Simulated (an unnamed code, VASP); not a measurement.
# TaN: VASP beside the unnamed code, part 2 of 2

One calculation is typed for both programs; each brings its own data sets. How far apart do they land? The cell is taken from a series of runs on this material, whose earlier steps may have relaxed, scaled, displaced or heated it; both programs get it as it stands.

VASP 6.6.1 and the unnamed code.

So far: Starting point; VASP: zone-centre phonons, PBEsol.

## Step 3: unnamed code: zone-centre phonons, PBEsol

Level of this step: the unnamed code beside VASP: Kohn-Sham DFT, plane waves, PBEsol (unnamed code).

The unnamed code runs on its PAW soft_1 files.

The same cell, functional, mesh and smearing now go to the unnamed code, which takes its cutoff from its data sets.

File input.yaml:

```yaml
crystal:
  lattice:
    - [0.0, 2.2748894733, 2.1561413724]
    - [2.2748894733, 0.0, 2.1561413724]
    - [2.2748894733, 2.2748894733, 0.0]
  atoms:
    - { symbol: "N", position: [0.0, 0.0, 0.0] }
    - { symbol: Ta, position: [0.5, 0.5, 0.5] }
kpoints:
  mp_grid: { grid: [16, 16, 16] }
hamiltonian:
  xc: pbesol
  pseudopotentials: { kind: paw, paw: { folder: soft_1 }, xc_functional: pbe }
scf:
  occupations: { method: methfessel_paxton, width: 0.2 }
output:
  eigenvalues: true
phonons:
  method: dfpt
```

The run is started by

```sh
$ dft run input.yaml --threads 4 --pin off --max-ram 10240MiB --backend cpu --events-out ev --progress --plain --runs-dir out
```

Numbers of over 12 decimals in the logs are rounded to 6 here.

Output:

```text
zone centre: on kpoints.mp_grid the ground state, and the responses unless they are solved on pairs of k-points, stand on 621 of the mesh's 4096 k-points, reduced under 8 symmetry operations, with k and −k counted as one. Each operation leaves every solved displacement unchanged or reverses it
Engine: dft, x86_64-unknown-linux-gnu
Pseudopotentials: kind: paw
Pseudopotential: N, paw, valence charge 5, recommended cutoff 420 eV (normal), soft_1/N.paw
Pseudopotential: Ta, paw, valence charge 13, recommended cutoff 420 eV (normal), soft_1/Ta.paw
Functional definition: PBEsol
  exchange = pbesol_x
  correlation = pbesol_c
Crystal: 2 atoms, lattice volume = 22.317 Å³
Basis set: ecut = 420 eV, 427 PW (Γ), exchange–correlation on 48×48×48 points (8 copies of the dense FFT grid, shifted against one another)
Bands: 13, of which v1, the nominal top of the filled ones, is band 9 counted from 1 (8 counted from 0)
Symmetry: 16 space group operations
k-points: 621 of 4096 (irreducible under 8 space group operations)
Non-local potential: N, projectors of the file, l = 0: 2, l = 1: 2, l = 2: 1
Non-local potential: Ta, projectors of the file, l = 0: 3, l = 1: 2, l = 2: 2, l = 3: 1
PAW form: soft (Blöchl's): semilocal exchange-correlation on the pseudo side does not see the compensation charge
PAW frozen core: N, regenerated for the run's functional, and the local potential with it (the file was generated under x = pbe(κ = 0.804, μ = 0.219515), c = pbe(β = 0.066725))
PAW frozen core: Ta, regenerated for the run's functional, and the local potential with it (the file was generated under x = pbe(κ = 0.804, μ = 0.219515), c = pbe(β = 0.066725))
PAW one-centre angular grid: N, 110 points (default); XC on 64 Gauss nodes
PAW one-centre angular grid: Ta, 590 points (default); XC on 64 Gauss nodes
Initial density: superposition of atomic densities (chi_scale 0.1, normalization cell, long waves kept (reshape's long-wave potential 0.00 eV rms))
Initial wavefunctions: pseudopotential atomic-orbital guess
Functional: x = pbesol(κ = 0.804, μ = 0.123457), c = pbesol(β = 0.046)
SCF iter   1: F=—  HF=-10187.899084 eV  |F-HF|=—  |Δ(HF+E_count)|=         —  Δρ=4.47e-2  dr2=3.98e-1  ethr=3.10e-3  ⟨swp⟩=5.0  Hψ=86329  notcnv=0
automatic band count: the SCF goes on with 17 bands, as 13 were too few: the levels above may hold too much charge
preconditioner: auto → none  [metal: Δε(μ)=0.007 eV  Ē_g=15.181 eV  σ=0.200 eV  W_gap=0.03  n_scr=8 (ndim 8)  ℏωp=24.9 eV  f_vac=0.000  D(μ)=0.86/eV (n_scr^D=8)  sad-step TF]
SCF iter   2: F=—  HF=-10187.879101 eV  |F-HF|=—  |Δ(HF+E_count)|=   2.00e-2  S|Δr|=    0.00e0  Δρ=3.13e-2  dr2=2.39e-1  ethr=2.21e-3  ⟨swp⟩=1.0  Hψ=15525  notcnv=0
SCF iter   3: F=—  HF=-10187.826984 eV  |F-HF|=—  |Δ(HF+E_count)|=   5.21e-2  S|Δr|=    0.00e0  Δρ=2.92e-3  dr2=4.32e-4  ethr=1.33e-3  ⟨swp⟩=2.4  Hψ=13165  notcnv=0
SCF iter   4: F=—  HF=-10187.827120 eV  |F-HF|=—  |Δ(HF+E_count)|=   1.36e-4  S|Δr|=    0.00e0  Δρ=5.20e-4  dr2=5.68e-5  ethr=2.40e-6  ⟨swp⟩=2.5  Hψ=17503  notcnv=0  defer=196
SCF iter   5: F=—  HF=-10187.827115 eV  |F-HF|=—  |Δ(HF+E_count)|=   4.96e-6  S|Δr|=    0.00e0  Δρ=3.78e-5  dr2=1.96e-7  ethr=3.16e-7  ⟨swp⟩=1.8  Hψ=10785  notcnv=0  defer=196
SCF iter   6: F=—  HF=-10187.827114 eV  |F-HF|=—  |Δ(HF+E_count)|=   2.07e-7  S|Δr|=    0.00e0  Δρ=9.38e-6  dr2=5.46e-9  ethr=1.09e-9  ⟨swp⟩=2.0  Hψ=14386  notcnv=0  defer=233
SCF iter   7: F=—  HF=-10187.827114 eV  |F-HF|=—  |Δ(HF+E_count)|=   1.10e-9  S|Δr|=    0.00e0  Δρ=7.66e-7  dr2=3.19e-11  ethr=3.03e-11  ⟨swp⟩=2.3  Hψ=12798  notcnv=0  defer=233
SCF iter   8: F=-10187.827114 eV  HF=-10187.827114 eV  |F-HF|=0.00e0  |Δ(HF+E_count)|=  1.27e-11  S|Δr|=    0.00e0  Δρ=5.97e-8  dr2=5.34e-13  ethr=1.00e-12  ⟨swp⟩=9.0  Hψ=46269  notcnv=0
SCF 1 converged in 8 iterations: F = -10187.827114 eV  dr2 = 5.34e-13
  greatest PAW one-centre occupation: 0.999 electrons in one spin orbital (limit 2), on the Ta atom at site 1 (counted from 0), in its partial waves of l = 0
DFPT response loops at Γ: preconditioner auto → Kerker (q_TF=auto, 2.632 Å⁻¹) (partly filled bands, converged f_vac=0.000); β = 1.00, the filter's whole step (`scf.mixing.beta` (0.50) is not read by the response loops under this deck's `scf.mixing.preconditioner`; to damp them name `kerker` or `kerker_dos`, under which they read `scf.mixing.beta`, and type it under 1.00, their step now; both keys bind the ground state too); Broyden in place of MSR1
SCF converged after 8 iterations
Stability not checked: this state was not tested for a lower state beside it, because cold or Methfessel-Paxton smearing, or corrected tetrahedra, fill the levels in a way that the test cannot read (fill_not_monotonic; see scf.lower_state_search)
Free energy (F): -10187.827114 eV
Harris-Foulkes:  -10187.827114 eV  (|F-HF|=0.00e0)
Internal energy: -10187.827284 eV  (E = F + TS)
E sigma→0 (E₀):  -10187.827157 eV
Entropy (-TS):   0.000170 eV (0.085 meV/atom)
Fermi energy:    20.286253 eV
--- Per-component energies (eV) ---
  E_band       = -66.595628
  E_kinetic    = 521.120976
  E_local      = -606.250419  (includes V_loc(G=0)·N_el)
  E_nonlocal   = 26.189800
  E_hartree    = 212.961226
  E_xc         = -377.840134
  E_vxc        = -308.720250  (∫ρ·V_xc dr)
  E_paw        = -8304.282547  (= ΣΔE_a)
  E_vpaw       = -124.859113  (= ΣTr[D̂ρ^β])
  E_aug_tail   = 0.000929  (compensation charges beyond the density's cutoff)
  E_ewald      = -1659.968928
  E_core_change = 0.241812  (= ΣΔE_core)
  E_smearing   = 0.000170  (= −TS)
  E_closure    = 0.000000  (closes the sum)
  Σ components = -10187.827114   (vs F -10187.827114, Δ=0.00e0)
--- Band table (eV; the first three rows and the last of 621) ---
  k-point 0: bands = [... 5 lower, 16.5656, 16.5656, 16.7780, 18.1435, 18.1435, 18.7484, 19.9926, 20.0196, ... 4 higher]
  k-point 1: bands = [... 5 lower, 16.0930, 16.2306, 16.4268, 18.3213, 18.3640, 18.8612, 20.3502, 20.4038, ... 4 higher]
  k-point 2: bands = [... 5 lower, 15.1010, 15.5582, 15.7347, 18.7114, 18.7318, 19.0930, 21.2231, 21.3165, ... 4 higher]
  k-point 620: bands = [... 5 lower, 14.1634, 15.0873, 15.6323, 15.6323, 22.3225, 23.6259, 23.6259, 24.4420, ... 4 higher]
--- Phonons (Γ-DFPT): 4 representative perturbations + reference, on 621 of 4096 k-points (Σ response iterations 12) ---
  k mesh reduced under 8 symmetry operations, with k and −k counted as one. Each operation leaves every solved displacement unchanged or reverses it
  ASR residual: 2.894e-5 → 0.000e0 eV/Å²; symmetrization residual: 3.295e-7 eV/Å²
  ASR residual per site (eV/Å²): 2.89e-5 2.37e-5
  Γ frequencies (cm⁻¹): 0.00 0.00 0.00 242.32 242.32 453.40
  non-analytic LO–TO correction: not included (Born effective charges unavailable; polar crystals: no LO–TO splitting at Γ)
```

Run time: 16 s. Hardware: 4 threads of Intel Xeon Platinum 8488C (Sapphire Rapids), shared host; peak memory 0.97 GiB.

## Step 4: Differences

Known differences besides the potentials themselves: the data sets hold 18 valence electrons in the unnamed code (on its PAW soft_1 files) and 16 in VASP; the cutoff is 420 eV in the unnamed code and 600 eV in VASP; the unnamed code makes its cores anew for this functional, VASP keeps those of its PBE data sets. Total energies have different zeros and are not compared.

Compared:

```
                  quantity  unnamed  VASP  difference
optical mode 1 to 2 (cm⁻¹)   242.3  242.5     -0.08 %
     optical mode 3 (cm⁻¹)   453.4  456.2     -0.62 %
```

Modes are paired by rising frequency, not by their patterns, so a pair may set unlike modes beside each other; they are those without the splitting of longitudinal modes.

## Step 5: Results

| Quantity | Value |
| --- | --- |
| r.m.s. difference of the optical zone-centre modes, each program's sorted by frequency (zone-centre phonons, PBEsol) | 1.6 cm⁻¹ |
| difference in optical mode 3 (zone-centre phonons, PBEsol) | -0.6 % |

**Reading.** The r.m.s. difference of the optical zone-centre modes, each program's sorted by frequency is 1.6 cm⁻¹ (zone-centre phonons, PBEsol). The data sets hold unlike numbers of valence electrons (18 in the unnamed code and 16 in VASP), so part of the differences may come from the potentials. Among the rows given in per cent, the largest difference of the zone-centre phonons, PBEsol pair is in optical mode 3, -0.6 %. Such differences can come from data sets, numerical settings and the points named under the comparisons, not from the functional's error against experiment.

[Lines on the potential files, build, host, timing and source positions are cut from VASP's logs without a mark.]

[Logs are printed without paths, hosts, clocks, repeated set-up lines and the standing remarks that a program may print on its own settings, such as how far it seeks lower states.]

[Hosts, paths, dates, database ids (printed as entryN), source tags and the programs' standing remarks are cut or masked in the printed files.]

[VASP runs that did not converge can be left out without a line of their own.]
